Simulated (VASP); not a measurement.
# CdAg (P4/mmm) in VASP: a series of runs

Runs on CdAg. Level: r2SCAN. Tasks: single point.

All numbers are computed with VASP 6.6.1; they aren't measurements. Logs are shortened: lines on timing, memory, paths and dates and some standing lists are left out, and cuts for length are marked.

## 1. The cell of the first run

It takes space group P4/mmm (No. 123, tetragonal). The conventional cell has a = 3.380 Å, b = 3.380 Å, c = 3.330 Å, α = 90.00°, β = 90.00°, γ = 90.00°. Within 3.8 Å of Cd (site symmetry 4/mmm) lie 8 Ag at 2.91 Å and 6 Cd at 3.33 to 3.38 Å. Within 3.8 Å of Ag (site symmetry 4/mmm) lie 8 Cd at 2.91 Å and 6 Ag at 3.33 to 3.38 Å.

## 2. Single point, r2SCAN (strain +0.015 along x and y, +0.000 along z)

The input, POSCAR:

```
CdAg
1.0
    3.3799500000      0.0000000000      0.0000000000
    0.0000000000      3.3799500000      0.0000000000
    0.0000000000      0.0000000000      3.3300000000
Cd Ag
1 1
Direct
    0.5000000000      0.5000000000      0.5000000000
    0.0000000000      0.0000000000      0.0000000000
```

The input, INCAR.step1:

```
ALGO = Normal ; EDIFF = 1E-4
ENCUT = 520 ; GGA = PE
ISMEAR = 0 ; LASPH = True
LCHARG = False ; LREAL = False
LWAVE = True ; NBANDS = 18
NELM = 80 ; PREC = Accurate
SIGMA = 0.15
```

The input, INCAR.step2:

```
ALGO = Normal ; EDIFF = 1E-6
ENCUT = 520 ; ISIF = 2
ISMEAR = 0 ; ISTART = 1
LASPH = True ; LCHARG = True
LELF = True ; LMIXTAU = True
LREAL = False ; LVHAR = True
LWAVE = False ; METAGGA = R2SCAN
NBANDS = 18 ; NELM = 80
PREC = Accurate ; SIGMA = 0.15
```

The input, KPOINTS:

```
k-points
0
Gamma
  14 14 14
```

Potentials or basis: VASP PAW PBE potentials, release 64 (Cd, Ag).

Started as:

```console
$ cat potpaw_PBE.64/Cd/POTCAR potpaw_PBE.64/Ag/POTCAR > POTCAR
$ cp INCAR.step1 INCAR
$ mpirun -np 1 vasp_std > vasp.out
$ cp INCAR.step2 INCAR
$ mpirun -np 1 vasp_std > vasp.out
```

OUTCAR:

```text
EDIFF = 1E-6
   ENCUT = 520
   ISIF = 2
   ISMEAR = 0
   ISTART = 1
   LASPH = True
   LREAL = False
   METAGGA = R2SCAN
   NELM = 80
   PREC = Accurate

 ion  position               nearest neighbor table
   1  0.500  0.500  0.500-   2 2.91   2 2.91   2 2.91   2 2.91   2 2.91   2 2.91   2 2.91   2 2.91

   2  0.000  0.000  0.000-   1 2.91   1 2.91   1 2.91   1 2.91   1 2.91   1 2.91   1 2.91   1 2.91

  LATTYP: Found a simple tetragonal cell.
 ALAT       =     3.3799500000
 C/A-ratio  =     0.9852216749

  Lattice vectors:

 A1 = (   3.3799500000,   0.0000000000,   0.0000000000)
 A2 = (   0.0000000000,   3.3799500000,   0.0000000000)
 A3 = (   0.0000000000,   0.0000000000,   3.3300000000)

Analysis of symmetry for initial positions (statically):
=====================================================================
 Subroutine PRICEL returns:
 Original cell was already a primitive cell.

 Routine SETGRP: Setting up the symmetry group for a
 simple tetragonal supercell.

 Subroutine GETGRP returns: Found 16 space group operations
 (whereof 16 operations were pure point group operations)
 out of a pool of 16 trial point group operations.

The static configuration has the point symmetry D_4h.

Analysis of symmetry for dynamics (positions and initial velocities):
=====================================================================
 Subroutine PRICEL returns:
 Original cell was already a primitive cell.

 Routine SETGRP: Setting up the symmetry group for a
 simple tetragonal supercell.

 Subroutine GETGRP returns: Found 16 space group operations
 (whereof 16 operations were pure point group operations)
 out of a pool of 16 trial point group operations.

The dynamic configuration has the point symmetry D_4h.

 Subroutine INISYM returns: Found 16 space group operations
 (whereof 16 operations are pure point group operations),
 and found     1 'primitive' translations

----------------------------------------------------------------------------------------

                                     Primitive cell

  volume of cell :      38.0421

  direct lattice vectors                    reciprocal lattice vectors
     3.379950000  0.000000000  0.000000000     0.295862365  0.000000000  0.000000000
     0.000000000  3.379950000  0.000000000     0.000000000  0.295862365  0.000000000
     0.000000000  0.000000000  3.330000000     0.000000000  0.000000000  0.300300300

  length of vectors
     3.379950000  3.379950000  3.330000000     0.295862365  0.295862365  0.300300300

  position of ions in fractional coordinates (direct lattice)
     0.500000000  0.500000000  0.500000000
     0.000000000  0.000000000  0.000000000

  ion indices of the primitive-cell ions
   primitive index   ion index
                 1           1
                 2           2

----------------------------------------------------------------------------------------

 KPOINTS: k-points

Automatic generation of k-mesh.
 Grid dimensions read from file:
 generate k-points for:   14   14   14

 Generating k-lattice:

  Cartesian coordinates                     Fractional coordinates (reciprocal lattice)
     0.021133026  0.000000000  0.000000000     0.071428571  0.000000000  0.000000000
     0.000000000  0.021133026  0.000000000     0.000000000  0.071428571  0.000000000
     0.000000000  0.000000000  0.021450021     0.000000000  0.000000000  0.071428571

  Length of vectors
     0.021133026  0.021133026  0.021450021

  Shift w.r.t. Gamma in fractional coordinates (k-lattice)
     0.000000000  0.000000000  0.000000000

 Subroutine IBZKPT returns following result:
 ===========================================

 Found    288 irreducible k-points:

 Following reciprocal coordinates:
            Coordinates               Weight
  0.000000  0.000000  0.000000      1.000000
  0.071429  0.000000  0.000000      4.000000
  0.142857  0.000000  0.000000      4.000000
  0.214286  0.000000  0.000000      4.000000
  0.285714  0.000000  0.000000      4.000000
  0.357143  0.000000  0.000000      4.000000
[... 16 lines left out ...]
  0.285714  0.214286  0.000000      8.000000
  0.357143  0.214286  0.000000      8.000000
 [... further k-points ...]
   k-points           NKPTS =    288   k-points in BZ     NKDIM =    288   number of bands    NBANDS=     18
   number of dos      NEDOS =    301   number of ions     NIONS =      2
   total plane-waves  NPLWV =  21952
   dimension x,y,z NGX =    28 NGY =   28 NGZ =   28
   dimension x,y,z NGXF=    56 NGYF=   56 NGZF=   56
   ions per type =               1   1
   NGX,Y,Z   is equivalent  to a cutoff of  13.77, 13.77, 13.98 a.u.
   NGXF,Y,Z  is equivalent  to a cutoff of  27.54, 27.54, 27.96 a.u.
 SYSTEM =  unknown system
   PREC   = accura    normal or accurate (medium, high low for compatibility)
   ISTART =      1    job   : 0-new  1-cont  2-samecut
   ICHARG =      0    charge: 1-file 2-atom 10-const
   ISPIN  =      1    spin polarized calculation?
   LNONCOLLINEAR =      F non collinear calculations
   LSORBIT =      F    spin-orbit coupling
   LASPH  =      T    aspherical Exc in radial PAW
   ENCUT  =  520.0 eV  38.22 Ry    6.18 a.u.   6.28  6.28  6.19*2*pi/ulx,y,z
   NELM   =     80;   NELMIN=  2; NELMDL=  0     # of ELM steps
   EDIFF  = 0.1E-05   stopping-criterion for ELM
   LREAL  =      F    real-space projection
[... 7 lines left out ...]
   TEBEG  =    0.0;   TEEND  =   0.0 temperature during run
   PSTRESS=    0.0 pullay stress
   NELECT =      23.0000    total number of electrons
   NUPDOWN=      -1.0000    fix difference up-down
   EMIN   =  10.00;   EMAX   =-10.00  energy-range for DOS
   EFERMI =   0.00;   METHOD = LEGACY
   ISMEAR =     0;   SIGMA  =   0.15  broadening in eV -4-tet -1-fermi 0-gaus
   EFERMI_NEDOS =   21; number of points for ismear=-14 and -15
   IALGO  =     38    algorithm
   IMIX   =      4    mixing-type and parameters
     AMIX     =   0.40;   BMIX     =  1.00
     AMIX_MAG =   1.60;   BMIX_MAG =  1.00
  volume/ion in A,a.u.               =      19.02       128.36
  Fermi-wavevector in a.u.,A,eV,Ry     =   1.384297  2.615941 26.072536  1.916277
  Thomas-Fermi vector in A             =   2.508814
   LORBIT       =      0    0 simple, 1 ext, 2 COOP (PROOUT), +10 PAW based schemes
   METAGGA = R2SCAN    functional components
   LHFCALC =     F    Hartree Fock is set to
   AEXX    =    0.0000 exact exchange contribution
   IVDW    =     0    specifies the selected vdW correction
   LEPSILON=     F    determine dielectric tensor
   LRPA    =     F    only Hartree local field effects (RPA)
 non-spin polarized calculation
 Gauss-broadening in eV      SIGMA  =   0.15
  energy-cutoff  :      520.00
  volume of cell :       38.04
 maximum number of plane-waves:      1048
 NGX is ok and might be reduce to    28
   NGX = 13   NGY = 13   NGZ = 13

 number of electron      22.9999993 magnetization

 Free energy of the ion-electron system (eV)
  ---------------------------------------------------
  ext. energy  EPLUGINS =         0.00000000
  ---------------------------------------------------
  free energy    TOTEN  =       -41.57719417 eV

  energy without entropy =      -41.57180115  energy(sigma->0) =      -41.57449766

 E-fermi :   5.5536     XC(G=0): -12.4829

 val. band max:        5.5406822224   @ k =   0.4286   0.3571   0.2143
 cond. band min:       5.5629751223   @ k =   0.4286   0.2143   0.3571
 fundamental gap:      0.0222928999
 Fermi energy:         5.5535950922

 k-point     1 :       0.0000    0.0000    0.0000
  band No.  band energies     occupation
      1      -4.3175      2.00000
      2      -4.3013      2.00000
      3      -3.6497      2.00000
      4      -3.6258      2.00000
      5      -3.6258      2.00000
      6      -3.3573      2.00000
[... 10 lines left out ...]
     17      16.5251      0.00000
     18      22.9505      0.00000

 k-point     2 :       0.0714    0.0000    0.0000
  band No.  band energies     occupation
      1      -4.3060      2.00000
      2      -4.2781      2.00000
      3      -3.6556      2.00000
      4      -3.6318      2.00000
      5      -3.6206      2.00000
      6      -3.2775      2.00000
[... 10 lines left out ...]
     17      16.7956      0.00000
     18      22.5838      0.00000

 k-point     3 :       0.1429    0.0000    0.0000
  band No.  band energies     occupation
      1      -4.2780      2.00000
      2      -4.2104      2.00000
      3      -3.6721      2.00000
      4      -3.6484      2.00000
      5      -3.6061      2.00000
      6      -3.0379      2.00000
[... 10 lines left out ...]
     17      18.3751      0.00000
     18      21.7817      0.00000

 k-point     4 :       0.2143    0.0000    0.0000
  band No.  band energies     occupation
      1      -4.2381      2.00000
      2      -4.1144      2.00000
      3      -3.6958      2.00000
      4      -3.6724      2.00000
      5      -3.5848      2.00000
      6      -2.6417      2.00000
[... 10 lines left out ...]
     17      20.4657      0.00000
     18      20.8978      0.00000

 k-point     5 :       0.2857    0.0000    0.0000
  band No.  band energies     occupation
      1      -4.1930      2.00000
      2      -4.0104      2.00000
      3      -3.7220      2.00000
      4      -3.6989      2.00000
      5      -3.5610      2.00000
      6      -2.1051      2.00000
[... 10 lines left out ...]
     17      20.0723      0.00000
     18      20.2866      0.00000

 k-point     6 :       0.3571    0.0000    0.0000
  band No.  band energies     occupation
      1      -4.1514      2.00000
      2      -3.9180      2.00000
      3      -3.7454      2.00000
      4      -3.7225      2.00000
      5      -3.5392      2.00000
      6      -1.4746      2.00000
[... 307 lines left out ...]
 k-point    21 :       0.5000    0.1429    0.0000
  band No.  band energies     occupation
      1      -4.0808      2.00000
      2      -3.8979      2.00000
      3      -3.7743      2.00000
      4      -3.7522      2.00000
      5      -3.5970      2.00000
      6      -0.3192      2.00000
[... 10 lines left out ...]
     17      17.4887      0.00000
     18      18.4136      0.00000

 k-point    22 :       0.2143    0.2143    0.0000
  band No.  band energies     occupation
      1      -4.1533      2.00000
      2      -3.9414      2.00000
      3      -3.8527      2.00000
      4      -3.7298      2.00000
      5      -3.6139      2.00000
      6      -1.9106      2.00000
[... 10 lines left out ...]
     17      20.4088      0.00000
     18      20.8480      0.00000

 k-point    23 :       0.2857    0.2143    0.0000
  band No.  band energies     occupation
      1      -4.1211      2.00000
      2      -3.9205      2.00000
      3      -3.8319      2.00000
      4      -3.7590      2.00000
      5      -3.6349      2.00000
      6      -1.4222      2.00000
[... 10 lines left out ...]
     17      20.0800      0.00000
     18      20.9993      0.00000

 k-point    24 :       0.3571    0.2143    0.0000
  band No.  band energies     occupation
      1      -4.0944      2.00000
      2      -3.9747      2.00000
      3      -3.7837      2.00000
      4      -3.7351      2.00000
      5      -3.6557      2.00000
      6      -0.9153      2.00000
[... 10 lines left out ...]
     17      19.3239      0.00000
     18      19.6446      0.00000

 [... further k-points ...]
[... 5 lines left out ...]
  --------------------------------------------------------------------------------------
  -------------------------------------------------------------------------------------
  Total       -0.2580729     -0.2580729     -0.2069481      0.0000000     -0.0000000      0.0000000
  in kB      -10.8689668    -10.8689668     -8.7157986      0.0000000     -0.0000000      0.0000000
  external PRESSURE =     -10.1512440 kB  Pullay stress =       0.0000000 kB

 VOLUME and BASIS-vectors are now :
 -----------------------------------------------------------------------------
  energy-cutoff  :      520.00
  volume of cell :       38.04
      direct lattice vectors                 reciprocal lattice vectors
     3.379950000  0.000000000  0.000000000     0.295862365  0.000000000  0.000000000
     0.000000000  3.379950000  0.000000000     0.000000000  0.295862365  0.000000000
     0.000000000  0.000000000  3.330000000     0.000000000  0.000000000  0.300300300

 POSITION                                       TOTAL-FORCE (eV/Angst)
 -----------------------------------------------------------------------------------
      1.68998      1.68998      1.66500         0.000000      0.000000      0.000000
      0.00000      0.00000      0.00000         0.000000      0.000000      0.000000
 -----------------------------------------------------------------------------------
    total drift:                                0.000000      0.000000      0.000000

  FREE ENERGIE OF THE ION-ELECTRON SYSTEM (eV)
  ---------------------------------------------------
  free  energy   TOTEN  =       -41.5771941748 eV

  energy  without entropy=      -41.5718011514  energy(sigma->0) =      -41.57449766
```

It took 4 min on 1 thread of Intel Xeon 6975P-C (Granite Rapids), shared host; peak memory 0.32 GiB.

Results:

```
Free energy            : -41.5772 eV
Pressure               : -1.0 GPa
Band gap on the k mesh : zero (an odd number of electrons rules out a gap without spin polarisation)
```

Stress tensor (GPa, compression positive):
```
-1.09  0.00  0.00
 0.00 -1.09  0.00
 0.00  0.00 -0.87
```

Caveat: the cell differs from its parent crystal (strain +0.015 along x and y, +0.000 along z); the PAW data sets were made with another functional, which shifts forces and pressure a little.

## 3. Single point, r2SCAN (strain -0.015 along x and y, +0.000 along z)

The input, POSCAR:

```
CdAg
1.0
    3.2800500000      0.0000000000      0.0000000000
    0.0000000000      3.2800500000      0.0000000000
    0.0000000000      0.0000000000      3.3300000000
Cd Ag
1 1
Direct
    0.5000000000      0.5000000000      0.5000000000
    0.0000000000      0.0000000000      0.0000000000
```

The input, INCAR.step1:

```
PREC     = Accurate       # precision mode
ENCUT    = 520            # plane-wave cutoff, eV
ISMEAR   = 0              # smearing method
SIGMA    = 0.15           # smearing width, eV
LREAL    = False          # projectors in reciprocal space
LASPH    = True           # aspherical terms in the spheres
NELM     = 60             # most SCF steps
NBANDS   = 18             # bands
GGA      = PE             # functional
ALGO     = Normal         # electronic algorithm
EDIFF    = 1E-4           # SCF threshold, eV
LWAVE    = True           # write WAVECAR
LCHARG   = False          # write CHGCAR
```

The input, INCAR.step2:

```
PREC     = Accurate       # precision mode
ENCUT    = 520            # plane-wave cutoff, eV
EDIFF    = 1E-6           # SCF threshold, eV
ISMEAR   = 0              # smearing method
SIGMA    = 0.15           # smearing width, eV
LREAL    = False          # projectors in reciprocal space
LASPH    = True           # aspherical terms in the spheres
NELM     = 60             # most SCF steps
ALGO     = Normal         # electronic algorithm
ISIF     = 2              # what is computed and relaxed
LWAVE    = False          # write WAVECAR
LCHARG   = False          # write CHGCAR
METAGGA  = R2SCAN         # meta-GGA
LMIXTAU  = True         
NBANDS   = 18             # bands
ISTART   = 1
```

The input, KPOINTS:

```
Automatic mesh
0
Gamma
  14 14 14
```

Potentials or basis: VASP PAW PBE potentials, release 64 (Cd, Ag).

Started as:

```console
$ cat potpaw_PBE.64/Cd/POTCAR potpaw_PBE.64/Ag/POTCAR > POTCAR
$ cp INCAR.step1 INCAR
$ mpirun -np 1 vasp_std > vasp.out
$ cp INCAR.step2 INCAR
$ mpirun -np 1 vasp_std > vasp.out
```

Wall time 4.5 min (1 thread of AMD EPYC 9R14 (Zen 4), shared host); peak memory 0.28 GiB.

It converged, with:

```
Free energy            : -41.5532 eV
Pressure               : 4.8 GPa
Band gap on the k mesh : zero (an odd number of electrons rules out a gap without spin polarisation)
```

Stress tensor (GPa, compression positive):
```
4.88 0.00 0.00
0.00 4.88 0.00
0.00 0.00 4.72
```

Levels at points of the mesh, in eV from the Fermi level:
| k point | band 8 | band 9 | band 10 | band 11 | band 12 | band 13 | band 14 | band 15 | band 16 | band 17 |
| --- | --- | --- | --- | --- | --- | --- | --- | --- | --- | --- |
| (0.00, 0.00, 0.00) | -5.66 | -4.72 | -4.72 | -4.71 | 5.09 | 5.55 | 5.55 | 10.46 | 11.21 | 11.38 |
| (0.50, 0.00, 0.00) | -5.47 | -5.42 | -4.92 | -4.91 | -3.06 | 10.84 | 11.14 | 11.26 | 11.57 | 11.72 |
| (0.50, 0.50, 0.00) | -4.83 | -4.83 | -4.44 | -1.57 | -1.57 | 1.72 | 2.16 | 11.94 | 12.32 | 12.32 |
| (0.00, 0.00, 0.50) | -5.41 | -5.41 | -5.08 | -4.89 | -3.21 | 11.11 | 11.11 | 11.44 | 11.44 | 11.92 |
| (0.50, 0.00, 0.50) | -4.82 | -4.81 | -4.48 | -1.67 | -1.64 | 1.57 | 2.00 | 12.28 | 12.59 | 12.60 |
| (0.50, 0.50, 0.50) | -6.30 | -4.46 | -4.42 | 2.85 | 4.31 | 4.31 | 4.38 | 4.46 | 4.46 | 4.60 |

Caveat: the cell differs from its parent crystal (strain -0.015 along x and y, +0.000 along z); the cell stands under pressure; the PAW data sets were made with another functional, which shifts forces and pressure a little.

The gap in the log of VASP goes by the Fermi energy; the results here count the filled bands.